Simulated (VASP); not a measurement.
Input of a VASP 6.6.1 run:

Contents of POSCAR:

```
Sr3Ca
1.0
    0.0000000000      4.6338852925      4.6338852925
    4.6338852925      0.0000000000      4.6338852925
    4.6338852925      4.6338852925      0.0000000000
Sr Ca
3 1
Direct
    0.2500000000      0.2500000000      0.2500000000
    0.7500000000      0.7500000000      0.7500000000
    0.5000000000      0.5000000000      0.5000000000
    0.0000000000      0.0000000000      0.0000000000
```

Contents of INCAR.step1:

```
SYSTEM = Sr3Ca
PREC     = Accurate       ! precision mode
ENCUT    = 520            ! plane-wave cutoff, eV
ISMEAR   = -1             ! smearing method
SIGMA    = 0.1            ! smearing width, eV
LREAL    = .FALSE.        ! projectors in reciprocal space
LASPH    = .TRUE.         ! aspherical terms in the spheres
NELM     = 100            ! most SCF steps
NBANDS   = 28             ! bands
GGA      = PE             ! functional
ALGO     = Normal         ! electronic algorithm
EDIFF    = 1E-4           ! SCF threshold, eV
LWAVE    = .TRUE.         ! write WAVECAR
LCHARG   = .FALSE.        ! write CHGCAR
```

INCAR.step2

```
SYSTEM = Sr3Ca
PREC     = Accurate       ! precision mode
ENCUT    = 520            ! plane-wave cutoff, eV
EDIFF    = 1E-7           ! SCF threshold, eV
ISMEAR   = -1             ! smearing method
SIGMA    = 0.1            ! smearing width, eV
LREAL    = .FALSE.        ! projectors in reciprocal space
LASPH    = .TRUE.         ! aspherical terms in the spheres
NELM     = 100            ! most SCF steps
ALGO     = Normal         ! electronic algorithm
ISIF     = 2              ! what is computed and relaxed
LWAVE    = .FALSE.        ! write WAVECAR
LCHARG   = .FALSE.        ! write CHGCAR
METAGGA  = R2SCAN         ! meta-GGA
LMIXTAU  = .TRUE.       
NBANDS   = 28             ! bands
ISTART   = 1
```

Contents of KPOINTS:

```
Automatic mesh
0
G
  4 4 4
  0 0 0
```

Potentials or basis: VASP PAW PBE potentials, release 64 (Sr_sv, Ca_sv).

The run is started by

```console
$ cat potpaw_PBE.64/Sr_sv/POTCAR potpaw_PBE.64/Ca_sv/POTCAR > POTCAR
$ cp INCAR.step1 INCAR
$ mpirun -np 1 vasp_std > vasp.out
$ cp INCAR.step2 INCAR
$ mpirun -np 1 vasp_std > vasp.out
```

**Question.** What does it give for the band gap on the k mesh?

**Answer.** None (metal or under the smearing width).

**Question.** What does it give for the pressure?

**Answer.** 0.7 GPa.

Caveat: the PAW data sets were made with another functional, which shifts forces and pressure a little.

Cost: the r2SCAN single point behind this (4 atoms in its input) took 4 min of wall time on one MPI rank of Intel Xeon Platinum 8488C (Sapphire Rapids). The host was shared with other jobs, which can slow a run.
